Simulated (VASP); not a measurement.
# Ba3PN in VASP: a series of runs

Runs on Ba3PN. Level: PBEsol. Tasks: single point.

Program: VASP 6.6.1. These are calculated values, not measurements. Logs are shortened: lines on timing, memory, paths and dates and some standing lists are left out, and cuts for length are marked.

**1. The cell of the first run**

The cell holds layers a few Å apart, 5 atoms: a = 5.451 Å, b = 5.451 Å, c = 7.451 Å, α = 90.00°, β = 90.00°, γ = 90.00°.

**2. Single point, PBEsol**

Contents of INCAR:

```
SYSTEM = Ba3PN
ALGO = Normal ; EDIFF = 1E-6
ENCUT = 520 ; GGA = PS
GGA_COMPAT = .False. ; ISIF = 2
ISMEAR = -1 ; LASPH = .True.
LCHARG = .True. ; LELF = .True.
LREAL = .False. ; LVHAR = .True.
LWAVE = .False. ; NBANDS = 28
NELM = 120 ; NELMDL = -8
PREC = Accurate ; SIGMA = 0.1
```

Contents of KPOINTS:

```
k-points
0
Gamma
  3 3 3
  0 0 0
```

Contents of POSCAR:

```
Ba3PN
1.0
    5.4507300000      0.0000000000      0.0000000000
    0.0000000000      5.4507300000      0.0000000000
    0.0000000000      0.0000000000      7.4507300000
Ba P N
3 1 1
Direct
    0.0000000000      0.5000000000      0.3657849634
    0.5000000000      0.0000000000      0.3657849634
    0.5000000000      0.5000000000      0.0000000000
    0.0000000000      0.0000000000      0.0000000000
    0.5000000000      0.5000000000      0.3657849634
```

Potentials or basis: VASP PAW PBE potentials, release 64 (Ba_sv, P, N).

Started as:

```bash
$ cat potpaw_PBE.64/Ba_sv/POTCAR potpaw_PBE.64/P/POTCAR potpaw_PBE.64/N/POTCAR > POTCAR
$ mpirun -np 1 vasp_std > vasp.out
```

OUTCAR:

```text
SYSTEM = Ba3PN
   EDIFF = 1E-6
   ENCUT = 520
   GGA = PS
   ISIF = 2
   ISMEAR = -1
   LASPH = .True.
   LREAL = .False.
   NELM = 120
   NELMDL = -8
   PREC = Accurate

 ion  position               nearest neighbor table
   1  0.000  0.500  0.366-   5 2.73   5 2.73   2 3.85   2 3.85   2 3.85   2 3.85   3 3.85   3 3.85
                             4 3.85   4 3.85
   2  0.500  0.000  0.366-   5 2.73   5 2.73   1 3.85   1 3.85   1 3.85   1 3.85   3 3.85   4 3.85
                             4 3.85   3 3.85
   3  0.500  0.500  0.000-   5 2.73   4 3.85   4 3.85   4 3.85   4 3.85   1 3.85   1 3.85   2 3.85
                             2 3.85
   4  0.000  0.000  0.000-   3 3.85   3 3.85   3 3.85   3 3.85   2 3.85   2 3.85   1 3.85   1 3.85

   5  0.500  0.500  0.366-   1 2.73   2 2.73   2 2.73   1 2.73   3 2.73

  LATTYP: Found a simple tetragonal cell.
 ALAT       =     5.4507300000
 C/A-ratio  =     1.3669233295

  Lattice vectors:

 A1 = (   5.4507300000,   0.0000000000,   0.0000000000)
 A2 = (   0.0000000000,   5.4507300000,   0.0000000000)
 A3 = (   0.0000000000,   0.0000000000,   7.4507300000)

Analysis of symmetry for initial positions (statically):
=====================================================================
 Subroutine PRICEL returns:
 Original cell was already a primitive cell.

 Routine SETGRP: Setting up the symmetry group for a
 simple tetragonal supercell.

 Subroutine GETGRP returns: Found  8 space group operations
 (whereof  8 operations were pure point group operations)
 out of a pool of 16 trial point group operations.

The static configuration has the point symmetry C_4v.

Analysis of symmetry for dynamics (positions and initial velocities):
=====================================================================
 Subroutine PRICEL returns:
 Original cell was already a primitive cell.

 Routine SETGRP: Setting up the symmetry group for a
 simple tetragonal supercell.

 Subroutine GETGRP returns: Found  8 space group operations
 (whereof  8 operations were pure point group operations)
 out of a pool of 16 trial point group operations.

The dynamic configuration has the point symmetry C_4v.

 Subroutine INISYM returns: Found  8 space group operations
 (whereof  8 operations are pure point group operations),
 and found     1 'primitive' translations

----------------------------------------------------------------------------------------

                                     Primitive cell

  volume of cell :     221.3646

  direct lattice vectors                    reciprocal lattice vectors
     5.450730000  0.000000000  0.000000000     0.183461665  0.000000000  0.000000000
     0.000000000  5.450730000  0.000000000     0.000000000  0.183461665  0.000000000
     0.000000000  0.000000000  7.450730000     0.000000000  0.000000000  0.134215037

  length of vectors
     5.450730000  5.450730000  7.450730000     0.183461665  0.183461665  0.134215037

  position of ions in fractional coordinates (direct lattice)
     0.000000000  0.500000000  0.365784963
     0.500000000  0.000000000  0.365784963
     0.500000000  0.500000000  0.000000000
     0.000000000  0.000000000  0.000000000
     0.500000000  0.500000000  0.365784963

  ion indices of the primitive-cell ions
   primitive index   ion index
                 1           1
                 2           2
                 3           3
                 4           4
                 5           5

----------------------------------------------------------------------------------------

 KPOINTS: k-points

Automatic generation of k-mesh.
 Grid dimensions read from file:
 generate k-points for:    3    3    3

 Generating k-lattice:

  Cartesian coordinates                     Fractional coordinates (reciprocal lattice)
     0.061153888  0.000000000  0.000000000     0.333333333  0.000000000  0.000000000
     0.000000000  0.061153888  0.000000000     0.000000000  0.333333333  0.000000000
     0.000000000  0.000000000  0.044738346     0.000000000  0.000000000  0.333333333

  Length of vectors
     0.061153888  0.061153888  0.044738346

  Shift w.r.t. Gamma in fractional coordinates (k-lattice)
     0.000000000  0.000000000  0.000000000

 Subroutine IBZKPT returns following result:
 ===========================================

 Found      6 irreducible k-points:

 Following reciprocal coordinates:
            Coordinates               Weight
  0.000000  0.000000  0.000000      1.000000
  0.333333  0.000000  0.000000      4.000000
  0.333333  0.333333  0.000000      4.000000
  0.000000  0.000000  0.333333      2.000000
  0.333333  0.000000  0.333333      8.000000
  0.333333  0.333333  0.333333      8.000000
   k-points           NKPTS =      6   k-points in BZ     NKDIM =      6   number of bands    NBANDS=     28
   number of dos      NEDOS =    301   number of ions     NIONS =      5
   total plane-waves  NPLWV =  98784
   dimension x,y,z NGX =    42 NGY =   42 NGZ =   56
   dimension x,y,z NGXF=    84 NGYF=   84 NGZF=  112
   ions per type =               3   1   1
   NGX,Y,Z   is equivalent  to a cutoff of  12.81, 12.81, 12.50 a.u.
   NGXF,Y,Z  is equivalent  to a cutoff of  25.62, 25.62, 24.99 a.u.
 SYSTEM =  Ba3PN
   PREC   = accura    normal or accurate (medium, high low for compatibility)
   ISTART =      0    job   : 0-new  1-cont  2-samecut
   ICHARG =      2    charge: 1-file 2-atom 10-const
   ISPIN  =      1    spin polarized calculation?
   LNONCOLLINEAR =      F non collinear calculations
   LSORBIT =      F    spin-orbit coupling
   LASPH  =      T    aspherical Exc in radial PAW
   ENCUT  =  520.0 eV  38.22 Ry    6.18 a.u.  10.13 10.13 13.85*2*pi/ulx,y,z
   NELM   =    120;   NELMIN=  2; NELMDL= -8     # of ELM steps
   EDIFF  = 0.1E-05   stopping-criterion for ELM
   LREAL  =      F    real-space projection
   EDIFFG = 0.1E-04   stopping-criterion for IOM
   NSW    =      0    number of steps for IOM
   IBRION =     -1    ionic relax: 0-MD 1-quasi-New 2-CG
   NFREE  =      0    steps in history (QN), initial steepest desc. (CG)
   ISIF   =      2    stress and relaxation
   ISYM   =      2    0-nonsym 1-usesym 2-fastsym
   POTIM  = 0.5000    time-step for ionic-motion
   TEBEG  =    0.0;   TEEND  =   0.0 temperature during run
   PSTRESS=    0.0 pullay stress
   NELECT =      40.0000    total number of electrons
   NUPDOWN=      -1.0000    fix difference up-down
   EMIN   =  10.00;   EMAX   =-10.00  energy-range for DOS
   EFERMI =   0.00;   METHOD = LEGACY
   ISMEAR =    -1;   SIGMA  =   0.10  broadening in eV -4-tet -1-fermi 0-gaus
   EFERMI_NEDOS =   21; number of points for ismear=-14 and -15
   IALGO  =     38    algorithm
   IMIX   =      4    mixing-type and parameters
     AMIX     =   0.40;   BMIX     =  1.00
     AMIX_MAG =   1.60;   BMIX_MAG =  1.00
  volume/ion in A,a.u.               =      44.27       298.77
  Fermi-wavevector in a.u.,A,eV,Ry     =   0.925533  1.749005 11.654915  0.856612
  Thomas-Fermi vector in A             =   2.051398
   LORBIT       =      0    0 simple, 1 ext, 2 COOP (PROOUT), +10 PAW based schemes
   GGA     = PS    functional components
   LHFCALC =     F    Hartree Fock is set to
   AEXX    =    0.0000 exact exchange contribution
   IVDW    =     0    specifies the selected vdW correction
   LEPSILON=     F    determine dielectric tensor
   LRPA    =     F    only Hartree local field effects (RPA)
 non-spin polarized calculation
  energy-cutoff  :      520.00
  volume of cell :      221.36
 maximum number of plane-waves:      5975
 NGX is ok and might be reduce to    42
   NGX = 21   NGY = 21   NGZ = 27

 number of electron      40.0000000 magnetization

 Free energy of the ion-electron system (eV)
  ---------------------------------------------------
  ext. energy  EPLUGINS =         0.00000000
  ---------------------------------------------------
  free energy    TOTEN  =       -22.09381217 eV

  energy without entropy =      -22.03971845  energy(sigma->0) =      -22.06676531

 E-fermi :   1.3543     XC(G=0):  -7.4814

 val. band max:        1.2704177146   @ k =   0.0000   0.0000   0.0000
 cond. band min:       1.4836961256   @ k =   0.3333   0.0000   0.0000
 fundamental gap:      0.2132784110
 Fermi energy:         1.3542978212

 k-point     1 :       0.0000    0.0000    0.0000
  band No.  band energies     occupation
      1     -27.0666      2.00000
      2     -26.8680      2.00000
      3     -26.7184      2.00000
      4     -12.6527      2.00000
      5     -12.5384      2.00000
      6     -12.5384      2.00000
[... 20 lines left out ...]
     27       4.0064      0.00000
     28       4.4618      0.00000

 k-point     2 :       0.3333    0.0000    0.0000
  band No.  band energies     occupation
      1     -27.0572      2.00000
      2     -26.8350      2.00000
      3     -26.7590      2.00000
      4     -12.9148      2.00000
      5     -12.4612      2.00000
      6     -12.3938      2.00000
[... 20 lines left out ...]
     27       4.3276      0.00000
     28       4.4361      0.00000

 k-point     3 :       0.3333    0.3333    0.0000
  band No.  band energies     occupation
      1     -27.0508      2.00000
      2     -26.8177      2.00000
      3     -26.7793      2.00000
      4     -13.3175      2.00000
      5     -12.5843      2.00000
      6     -12.4246      2.00000
[... 20 lines left out ...]
     27       4.0435      0.00000
     28       4.1310      0.00000

 k-point     4 :       0.0000    0.0000    0.3333
  band No.  band energies     occupation
      1     -27.0662      2.00000
      2     -26.8684      2.00000
      3     -26.7184      2.00000
      4     -12.6401      2.00000
      5     -12.5355      2.00000
      6     -12.5355      2.00000
[... 20 lines left out ...]
     27       3.4931      0.00000
     28       4.3839      0.00000

 k-point     5 :       0.3333    0.0000    0.3333
  band No.  band energies     occupation
      1     -27.0570      2.00000
      2     -26.8352      2.00000
      3     -26.7591      2.00000
      4     -12.9229      2.00000
      5     -12.4624      2.00000
      6     -12.3906      2.00000
[... 20 lines left out ...]
     27       4.0603      0.00000
     28       4.4591      0.00000

 k-point     6 :       0.3333    0.3333    0.3333
  band No.  band energies     occupation
      1     -27.0507      2.00000
      2     -26.8178      2.00000
      3     -26.7793      2.00000
      4     -13.3278      2.00000
      5     -12.5838      2.00000
      6     -12.4291      2.00000
[... 20 lines left out ...]
     27       4.0650      0.00000
     28       4.2041      0.00000

------------------------ aborting loop because EDIFF is reached ----------------------------------------

  FORCE on cell =-STRESS in cart. coord.  units (eV):
  Direction    XX          YY          ZZ          XY          YZ          ZX
  --------------------------------------------------------------------------------------
  -------------------------------------------------------------------------------------
  Total       -3.9768478     -3.9768478     -6.4291980      0.0000000      0.0000000      0.0000000
  in kB      -28.7833529    -28.7833529    -46.5328032      0.0000000      0.0000000      0.0000000
  external PRESSURE =     -34.6998363 kB  Pullay stress =       0.0000000 kB

 VOLUME and BASIS-vectors are now :
 -----------------------------------------------------------------------------
  energy-cutoff  :      520.00
  volume of cell :      221.36
      direct lattice vectors                 reciprocal lattice vectors
     5.450730000  0.000000000  0.000000000     0.183461665  0.000000000  0.000000000
     0.000000000  5.450730000  0.000000000     0.000000000  0.183461665  0.000000000
     0.000000000  0.000000000  7.450730000     0.000000000  0.000000000  0.134215037

 POSITION                                       TOTAL-FORCE (eV/Angst)
 -----------------------------------------------------------------------------------
      0.00000      2.72537      2.72537        -0.000000      0.000000      0.034062
      2.72537      0.00000      2.72537         0.000000      0.000000      0.034062
      2.72537      2.72537      0.00000         0.000000     -0.000000     -0.295171
      0.00000      0.00000      0.00000         0.000000      0.000000      1.350230
      2.72537      2.72537      2.72537         0.000000      0.000000     -1.123183
 -----------------------------------------------------------------------------------
    total drift:                                0.000000     -0.000000     -0.000212

  FREE ENERGIE OF THE ION-ELECTRON SYSTEM (eV)
  ---------------------------------------------------
  free  energy   TOTEN  =       -22.0938121709 eV

  energy  without entropy=      -22.0397184536  energy(sigma->0) =      -22.06676531
```

Run time: 67 s. Hardware: 1 thread of Intel Xeon (Emerald Rapids), shared host; peak memory 0.32 GiB.

What came out:

| Quantity | Value |
| --- | --- |
| Free energy | -22.0938 eV |
| Largest force | 1.350 eV/Å |
| Band gap on the k mesh | zero (filled and empty bands touch) |

Forces in eV/Å, atoms in the order of the input:
```
Ba   0.000  0.000  0.034
Ba   0.000  0.000  0.034
Ba   0.000  0.000 -0.295
P    0.000  0.000  1.350
N    0.000  0.000 -1.123
```

Caveat: the k points lie up to 0.38 Å⁻¹ apart; the PAW data sets were made with another functional, which shifts forces and pressure a little; spin-orbit coupling is left out, which moves the levels of the heavy elements.

**3. Single point, PBEsol**

This run uses another cell than the first one.

Contents of INCAR:

```
PREC     = Accurate       # precision mode
ENCUT    = 520            # plane-wave cutoff, eV
EDIFF    = 1E-6           # SCF threshold, eV
ISMEAR   = -1             # smearing method
SIGMA    = 0.1            # smearing width, eV
LREAL    = F              # projectors in reciprocal space
LASPH    = T              # aspherical terms in the spheres
NELM     = 120            # most SCF steps
ALGO     = Normal         # electronic algorithm
ISIF     = 2              # what is computed and relaxed
LWAVE    = F              # write WAVECAR
LCHARG   = F              # write CHGCAR
GGA      = PS             # functional
NBANDS   = 28             # bands
GGA_COMPAT= F            
NELMDL   = -8
```

Contents of KPOINTS:

```
Automatic mesh
0
Gamma
  3 3 3
```

Contents of POSCAR:

```
Ba3PN
1.0
    5.4507300000      0.0000000000      0.0000000000
    0.0000000000      5.4507300000      0.0000000000
    0.0000000000      0.0000000000      9.4507300000
Ba P N
3 1 1
Direct
    0.0000000000      0.5000000000      0.2883761360
    0.5000000000      0.0000000000      0.2883761360
    0.5000000000      0.5000000000      0.0000000000
    0.0000000000      0.0000000000      0.0000000000
    0.5000000000      0.5000000000      0.2883761360
```

Potentials or basis: VASP PAW PBE potentials, release 64 (Ba_sv, P, N).

Started as:

```bash
$ cat potpaw_PBE.64/Ba_sv/POTCAR potpaw_PBE.64/P/POTCAR potpaw_PBE.64/N/POTCAR > POTCAR
$ mpirun -np 1 vasp_std > vasp.out
```

Wall time 1.7 min (1 thread of Intel Xeon 8481C, shared host); peak memory 0.36 GiB.

Results (log left out):

```
Free energy            : -21.6635 eV
Largest force          : 1.727 eV/Å
Band gap on the k mesh : zero (filled and empty bands touch)
```

Forces on the atoms (eV/Å):
```
Ba   0.000  0.000 -0.224
Ba   0.000  0.000 -0.224
Ba   0.000  0.000 -0.155
P    0.000  0.000  1.727
N    0.000  0.000 -1.123
```

Levels at points of the mesh, in eV from the Fermi level:
```
           k point  band 16  band 17  band 18  band 19  band 20  band 21  band 22  band 23  band 24  band 25
(0.00, 0.00, 0.00)    -1.01    -0.52    -0.52    -0.13    -0.09    -0.09     0.65     0.76     1.01     1.46
```

Caveat: the k points lie up to 0.38 Å⁻¹ apart; there is no dipole correction, which matters where the two faces differ; the PAW data sets were made with another functional, which shifts forces and pressure a little; spin-orbit coupling is left out, which moves the levels of the heavy elements.

**4. Single point, PBEsol**

This run uses another cell than the first one, of 38.33 Å³/atom.

Contents of INCAR:

```
SYSTEM = Ba3PN
ALGO = Normal ; EDIFF = 1E-6
ENCUT = 520 ; GGA = PS
GGA_COMPAT = .FALSE. ; ISIF = 2
ISMEAR = -1 ; LASPH = .TRUE.
LCHARG = .FALSE. ; LREAL = .FALSE.
LWAVE = .FALSE. ; NBANDS = 28
NELM = 120 ; NELMDL = -8
PREC = Accurate ; SIGMA = 0.1
```

Contents of KPOINTS:

```
k-points
0
G
  3 3 3
  0 0 0
```

Contents of POSCAR:

```
Ba3PN
1.0
    5.4507300000      0.0000000000      0.0000000000
    0.0000000000      5.4507300000      0.0000000000
    0.0000000000      0.0000000000      6.4507300000
Ba P N
3 1 1
Direct
    0.0000000000      0.5000000000      0.4224893927
    0.5000000000      0.0000000000      0.4224893927
    0.5000000000      0.5000000000      0.0000000000
    0.0000000000      0.0000000000      0.0000000000
    0.5000000000      0.5000000000      0.4224893927
```

Started as:

```bash
$ cat potpaw_PBE.64/Ba_sv/POTCAR potpaw_PBE.64/P/POTCAR potpaw_PBE.64/N/POTCAR > POTCAR
$ mpirun -np 1 vasp_std > vasp.out
```

Run time: 31 s. Hardware: 1 thread of Intel Xeon 8481C, shared host; peak memory 0.29 GiB.

It converged, with:

- Free energy: -22.8094 eV
- Largest force: 0.846 eV/Å
- Band gap on the k mesh: zero (filled and empty bands touch)

Forces in eV/Å, atoms in the order of the input:
```
Ba   0.000  0.000  0.260
Ba   0.000  0.000  0.260
Ba   0.000  0.000 -0.399
P    0.000  0.000  0.726
N    0.000  0.000 -0.846
```

Levels at points of the mesh, in eV from the Fermi level:
```tsv
k point	band 16	band 17	band 18	band 19	band 20	band 21	band 22	band 23	band 24	band 25
(0.00, 0.00, 0.00)	-0.78	-0.66	-0.66	-0.35	-0.10	-0.10	0.43	0.44	0.56	0.77
```

Caveat: the k points lie up to 0.38 Å⁻¹ apart; the PAW data sets were made with another functional, which shifts forces and pressure a little; spin-orbit coupling is left out, which moves the levels of the heavy elements.

**5. Summary**

| cell | gap on the mesh (eV) | largest force (eV/Å) |
| --- | --- | --- |
| a = 5.451, b = 5.451, c = 7.451 Å, 5 atoms | none | 1.35 |
| a = 5.451, b = 5.451, c = 9.451 Å, 5 atoms | none | 1.73 |
| a = 5.451, b = 5.451, c = 6.451 Å, 5 atoms | none | 0.85 |

Alike in all rows: task single point; level PBEsol; potentials or basis VASP PAW PBE potentials, release 64 (Ba_sv, P, N); no spin polarisation; k mesh 3 × 3 × 3; cutoff (eV) 520; smearing fermi-dirac 0.1 eV.

Caveats: all runs use coarse meshes; the PAW data sets were made with another functional, which shifts forces and pressure a little; spin-orbit coupling is left out, which moves the levels of the heavy elements; there is no dipole correction, which matters where the two faces differ (at least some runs).

Absolute energies hang on the potentials; compare differences alone.

The gap in the log of VASP goes by the Fermi energy; the results here count the filled bands.